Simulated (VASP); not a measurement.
# Ru9CO in VASP: single point with LDA

Aim: the single point of Ru9CO with LDA.

Everything below comes from runs of VASP 6.6.1. Logs are shortened: lines on timing, memory, paths and dates and some standing lists are left out, and cuts for length are marked.

## 1. The cell of the first run

The cell holds a slab with vacuum, 11 atoms: a = 4.631 Å, b = 4.631 Å, c = 24.376 Å, α = 90.00°, β = 90.00°, γ = 120.00°.

## 2. Single point, LDA

Input file INCAR:

```
SYSTEM = Ru9CO
PREC = Accurate
ENCUT = 520
EDIFF = 1E-6
ISMEAR = 0
SIGMA = 0.1
LREAL = .FALSE.
LASPH = .TRUE.
NELM = 120
ALGO = Normal
ISIF = 2
LWAVE = .FALSE.
LCHARG = .TRUE.
LDIPOL = .TRUE.
IDIPOL = 3
DIPOL = 0.5 0.5 0.463
GGA = CA
LELF = .TRUE.
LVHAR = .TRUE.
LVACPOTAV = .TRUE.
NBANDS = 88
GGA_COMPAT = .FALSE.
NELMDL = -8
```

Input file KPOINTS:

```
regular mesh
0
G
  6 6 1
  0 0 0
```

Input file POSCAR:

```
Ru9CO
1.0
    4.6313056940      0.0000000000      0.0000000000
   -2.3156528470      4.0108283837      0.0000000000
    0.0000000000      0.0000000000     24.3764228674
Ru C O
9 1 1
Direct
    0.3333333333      0.3333333333      0.3486975938
    0.6666666667      0.0000000000      0.3486975938
    0.0000000000      0.6666666667      0.3486975938
    0.6666666667      0.6676269699      0.4325462625
    0.0001727512      0.3344053492      0.4313905871
    0.3331605821      0.0008992646      0.4313905871
    0.3335316488      0.3395134699      0.5174359601
    0.6666666667      0.0043814286      0.5169981948
   -0.0001983154      0.6726484878      0.5174359601
    0.6666666667      0.6454616630      0.5763382874
    0.6666666667      0.6796000784      0.6241607188
```

Potentials or basis: VASP PAW LDA potentials, release 64 (Ru_sv, C, O).

Command:

```
> cat potpaw_LDA.64/Ru_sv/POTCAR potpaw_LDA.64/C/POTCAR potpaw_LDA.64/O/POTCAR > POTCAR
> mpirun -np 1 vasp_std > vasp.out
```

OUTCAR:

```text
SYSTEM = Ru9CO
   PREC = Accurate
   ENCUT = 520
   EDIFF = 1E-6
   ISMEAR = 0
   LREAL = .FALSE.
   LASPH = .TRUE.
   NELM = 120
   ISIF = 2
   GGA = CA
   NELMDL = -8

 ion  position               nearest neighbor table
   1  0.333  0.333  0.349-   6 2.54   5 2.54   4 2.56   2 2.67   3 2.67   3 2.67   3 2.67   2 2.67
                             2 2.67
   2  0.667  0.000  0.349-   5 2.54   6 2.54   4 2.56   3 2.67   1 2.67   1 2.67   3 2.67   1 2.67
                             3 2.67
   3  0.000  0.667  0.349-   5 2.54   6 2.54   4 2.56   2 2.67   1 2.67   2 2.67   1 2.67   1 2.67
                             2 2.67
   4  0.667  0.668  0.433-   2 2.56   3 2.56   1 2.56   9 2.57   7 2.57   8 2.58   6 2.67   5 2.67
                             5 2.67   6 2.67   6 2.67   5 2.67
   5  0.000  0.334  0.431-   3 2.54   1 2.54   2 2.54   8 2.59   7 2.60   9 2.62   6 2.67   6 2.67
                             4 2.67   4 2.67   4 2.67   6 2.68
   6  0.333  0.001  0.431-   1 2.54   3 2.54   2 2.54   8 2.59   9 2.60   7 2.62   5 2.67   5 2.67
                             4 2.67   4 2.67   4 2.67   5 2.68
   7  0.334  0.340  0.517-  10 2.06   4 2.57   5 2.60   6 2.62   8 2.67   9 2.67   9 2.67   9 2.67
                             8 2.67   8 2.68
   8  0.667  0.004  0.517-  10 2.20   4 2.58   5 2.59   6 2.59   9 2.67   7 2.67   7 2.67   9 2.67
                             7 2.68   9 2.68
   9  1.000  0.673  0.517-  10 2.06   4 2.57   6 2.60   5 2.62   8 2.67   7 2.67   7 2.67   7 2.67
                             8 2.67   8 2.68
  10  0.667  0.645  0.576-  11 1.18   9 2.06   7 2.06   8 2.20
  11  0.667  0.680  0.624-  10 1.18

  LATTYP: Found a hexagonal cell.
 ALAT       =     4.6313056940
 C/A-ratio  =     5.2634018305

  Lattice vectors:

 A1 = (   4.6313056940,   0.0000000000,   0.0000000000)
 A2 = (  -2.3156528470,   4.0108283837,   0.0000000000)
 A3 = (   0.0000000000,   0.0000000000,  24.3764228674)

Analysis of symmetry for initial positions (statically):
=====================================================================
 Subroutine PRICEL returns:
 Original cell was already a primitive cell.

 Routine SETGRP: Setting up the symmetry group for a
 hexagonal supercell.

 Subroutine GETGRP returns: Found  2 space group operations
 (whereof  1 operations were pure point group operations)
 out of a pool of 24 trial point group operations.

The static configuration has the point symmetry C_1 .
 The point group associated with its full space group is C_1h.

Analysis of symmetry for dynamics (positions and initial velocities):
=====================================================================
 Subroutine PRICEL returns:
 Original cell was already a primitive cell.

 Routine SETGRP: Setting up the symmetry group for a
 hexagonal supercell.

 Subroutine GETGRP returns: Found  2 space group operations
 (whereof  1 operations were pure point group operations)
 out of a pool of 24 trial point group operations.

The dynamic configuration has the point symmetry C_1 .
 The point group associated with its full space group is C_1h.

 Subroutine INISYM returns: Found  2 space group operations
 (whereof  1 operations are pure point group operations),
 and found     1 'primitive' translations

----------------------------------------------------------------------------------------

                                     Primitive cell

  volume of cell :     452.8011

  direct lattice vectors                    reciprocal lattice vectors
     4.631305694  0.000000000  0.000000000     0.215921830  0.124662527  0.000000000
    -2.315652847  4.010828384  0.000000000     0.000000000  0.249325053  0.000000000
     0.000000000  0.000000000 24.376422867     0.000000000  0.000000000  0.041023246

  length of vectors
     4.631305694  4.631305694 24.376422867     0.249325053  0.249325053  0.041023246

  position of ions in fractional coordinates (direct lattice)
     0.333333333  0.333333333  0.348697594
     0.666666667  0.000000000  0.348697594
     1.000000000  0.666666667  0.348697594
     0.666666667  0.667626970  0.432546262
     0.000172751  0.334405349  0.431390587
     0.333160582  0.000899265  0.431390587
     0.333531649  0.339513470  0.517435960
     0.666666667  0.004381429  0.516998195
     0.999801685  0.672648488  0.517435960
     0.666666667  0.645461663  0.576338287
     0.666666667  0.679600078  0.624160719

  ion indices of the primitive-cell ions
[... 32 lines left out ...]
     0.000000000  0.000000000  0.000000000

 Subroutine IBZKPT returns following result:
 ===========================================

 Found     13 irreducible k-points:

 Following reciprocal coordinates:
            Coordinates               Weight
  0.000000  0.000000  0.000000      1.000000
  0.166667  0.000000  0.000000      2.000000
  0.000000  0.166667  0.000000      4.000000
  0.333333  0.000000  0.000000      2.000000
  0.000000  0.333333  0.000000      4.000000
  0.500000  0.000000  0.000000      1.000000
  0.000000  0.500000  0.000000      2.000000
  0.166667  0.166667  0.000000      4.000000
 -0.166667  0.333333  0.000000      2.000000
  0.333333  0.166667  0.000000      4.000000
 -0.166667  0.500000  0.000000      4.000000
  0.500000  0.333333  0.000000      4.000000
  0.333333  0.333333  0.000000      2.000000
   k-points           NKPTS =     13   k-points in BZ     NKDIM =     13   number of bands    NBANDS=     88
   number of dos      NEDOS =    301   number of ions     NIONS =     11
   total plane-waves  NPLWV = 248832
   dimension x,y,z NGX =    36 NGY =   36 NGZ =  192
   dimension x,y,z NGXF=    72 NGYF=   72 NGZF=  384
   ions per type =               9   1   1
   NGX,Y,Z   is equivalent  to a cutoff of  12.92, 12.92, 13.09 a.u.
   NGXF,Y,Z  is equivalent  to a cutoff of  25.85, 25.85, 26.19 a.u.
 SYSTEM =  Ru9CO
   PREC   = accura    normal or accurate (medium, high low for compatibility)
   ISTART =      0    job   : 0-new  1-cont  2-samecut
   ICHARG =      2    charge: 1-file 2-atom 10-const
   ISPIN  =      1    spin polarized calculation?
   LNONCOLLINEAR =      F non collinear calculations
   LSORBIT =      F    spin-orbit coupling
   LASPH  =      T    aspherical Exc in radial PAW
   ENCUT  =  520.0 eV  38.22 Ry    6.18 a.u.   8.61  8.61 45.32*2*pi/ulx,y,z
   NELM   =    120;   NELMIN=  2; NELMDL= -8     # of ELM steps
   EDIFF  = 0.1E-05   stopping-criterion for ELM
   LREAL  =      F    real-space projection
   EDIFFG = 0.1E-04   stopping-criterion for IOM
   NSW    =      0    number of steps for IOM
   IBRION =     -1    ionic relax: 0-MD 1-quasi-New 2-CG
   NFREE  =      0    steps in history (QN), initial steepest desc. (CG)
   ISIF   =      2    stress and relaxation
   ISYM   =      2    0-nonsym 1-usesym 2-fastsym
   POTIM  = 0.5000    time-step for ionic-motion
   TEBEG  =    0.0;   TEEND  =   0.0 temperature during run
   PSTRESS=    0.0 pullay stress
   NELECT =     154.0000    total number of electrons
   NUPDOWN=      -1.0000    fix difference up-down
   EMIN   =  10.00;   EMAX   =-10.00  energy-range for DOS
   EFERMI =   0.00;   METHOD = LEGACY
   ISMEAR =     0;   SIGMA  =   0.10  broadening in eV -4-tet -1-fermi 0-gaus
   EFERMI_NEDOS =   21; number of points for ismear=-14 and -15
   IALGO  =     38    algorithm
   IMIX   =      4    mixing-type and parameters
     AMIX     =   0.40;   BMIX     =  1.00
     AMIX_MAG =   1.60;   BMIX_MAG =  1.00
  volume/ion in A,a.u.               =      41.16       277.79
  Fermi-wavevector in a.u.,A,eV,Ry     =   1.142736  2.159458 17.767107  1.305846
  Thomas-Fermi vector in A             =   2.279433
   LORBIT       =      0    0 simple, 1 ext, 2 COOP (PROOUT), +10 PAW based schemes
   GGA     = CA    functional components
   LHFCALC =     F    Hartree Fock is set to
   AEXX    =    0.0000 exact exchange contribution
   IVDW    =     0    specifies the selected vdW correction
   LEPSILON=     F    determine dielectric tensor
   LRPA    =     F    only Hartree local field effects (RPA)
 non-spin polarized calculation
 Gauss-broadening in eV      SIGMA  =   0.10
  energy-cutoff  :      520.00
  volume of cell :      452.80
 maximum number of plane-waves:     12223
 NGX is ok and might be reduce to    36
   NGX = 17   NGY = 17   NGZ = 91

 dipolmoment           0.000000      0.000000     -0.044002 electrons x Angstroem

 number of electron     154.0000024 magnetization

 dipolmoment           0.000000      0.000000      0.125548 electrons x Angstroem

 Free energy of the ion-electron system (eV)
  ---------------------------------------------------
  ext. energy  EPLUGINS =         0.00000000
  ---------------------------------------------------
  free energy    TOTEN  =      -107.17446459 eV

  energy without entropy =     -107.12752465  energy(sigma->0) =     -107.15099462

 E-fermi :   0.0746     XC(G=0):  -5.0907

 val. band max:        0.0730504105   @ k =   0.3333   0.3333   0.0000
 cond. band min:       0.1136711563   @ k =   0.3333   0.3333   0.0000
 fundamental gap:      0.0406207458
 Fermi energy:         0.0745741465

 k-point     1 :       0.0000    0.0000    0.0000
  band No.  band energies     occupation
      1     -73.0352      2.00000
      2     -72.8587      2.00000
      3     -72.7919      2.00000
      4     -72.4251      2.00000
      5     -72.4039      2.00000
      6     -72.2867      2.00000
[... 1172 lines left out ...]
     87       1.0682      0.00000
     88       1.0792      0.00000

------------------------ aborting loop because EDIFF is reached ----------------------------------------

  FORCE on cell =-STRESS in cart. coord.  units (eV):
  Direction    XX          YY          ZZ          XY          YZ          ZX
  --------------------------------------------------------------------------------------
  -------------------------------------------------------------------------------------
  Total       -6.8904161     -6.7685224      0.9604585     -0.1055631      0.1317911     -0.0760896
  in kB      -24.3808324    -23.9495275      3.3984561     -0.3735210      0.4663255     -0.2692332
  external PRESSURE =     -14.9773013 kB  Pullay stress =       0.0000000 kB

 VOLUME and BASIS-vectors are now :
 -----------------------------------------------------------------------------
  energy-cutoff  :      520.00
  volume of cell :      452.80
      direct lattice vectors                 reciprocal lattice vectors
     4.631305694  0.000000000  0.000000000     0.215921830  0.124662527  0.000000000
    -2.315652847  4.010828384  0.000000000     0.000000000  0.249325053  0.000000000
     0.000000000  0.000000000 24.376422867     0.000000000  0.000000000  0.041023246

 POSITION                                       TOTAL-FORCE (eV/Angst)
 -----------------------------------------------------------------------------------
      0.77188      1.33694      8.50000        -0.123639     -0.052286     -0.015129
      3.08754      0.00000      8.50000         0.018863     -0.032672     -0.072678
     -1.54377      2.67389      8.50000         0.107101      0.080932     -0.015129
      1.54154      2.67774     10.54393        -0.000102      0.000176      0.005948
     -0.77357      1.34124     10.51576        -0.003174      0.001475      0.002869
      1.54089      0.00361     10.51576         0.000310      0.003486      0.002869
      0.75849      1.36173     12.61324        -0.008865     -0.022993      0.013812
      3.07739      0.01757     12.60257        -0.009265      0.016047      0.014166
      3.07277      2.69788     12.61324         0.024345     -0.003819      0.013812
      1.59287      2.58884     14.04907         0.050179     -0.086913     -0.740184
      1.51382      2.72576     15.21481        -0.055753      0.096567      0.789645
 -----------------------------------------------------------------------------------
    total drift:                                0.000979     -0.001686      0.005864

  FREE ENERGIE OF THE ION-ELECTRON SYSTEM (eV)
  ---------------------------------------------------
  free  energy   TOTEN  =      -107.1744645884 eV

  energy  without entropy=     -107.1275246489  energy(sigma->0) =     -107.15099462

 vacuum level on the upper side and lower side of the slab         6.729         5.506
```

It took 44 min on 1 thread of Intel Xeon Platinum 8175M at 2.50GHz (Skylake/Cascade Lake), shared host; peak memory 0.65 GiB.

What came out:

| Item | Value |
| --- | --- |
| Free energy | -107.1745 eV |
| Largest force | 0.797 eV/Å |
| Band gap on the k mesh | zero (bands 77 and 78 overlap by 0.34 eV) |

Forces on the atoms (eV/Å):
```
Ru  -0.124 -0.052 -0.015
Ru   0.019 -0.033 -0.073
Ru   0.107  0.081 -0.015
Ru   0.000  0.000  0.006
Ru  -0.003  0.001  0.003
Ru   0.000  0.003  0.003
Ru  -0.009 -0.023  0.014
Ru  -0.009  0.016  0.014
Ru   0.024 -0.004  0.014
C    0.050 -0.087 -0.740
O   -0.056  0.097  0.790
```

The gap in the log of VASP goes by the Fermi energy; the results here count the filled bands.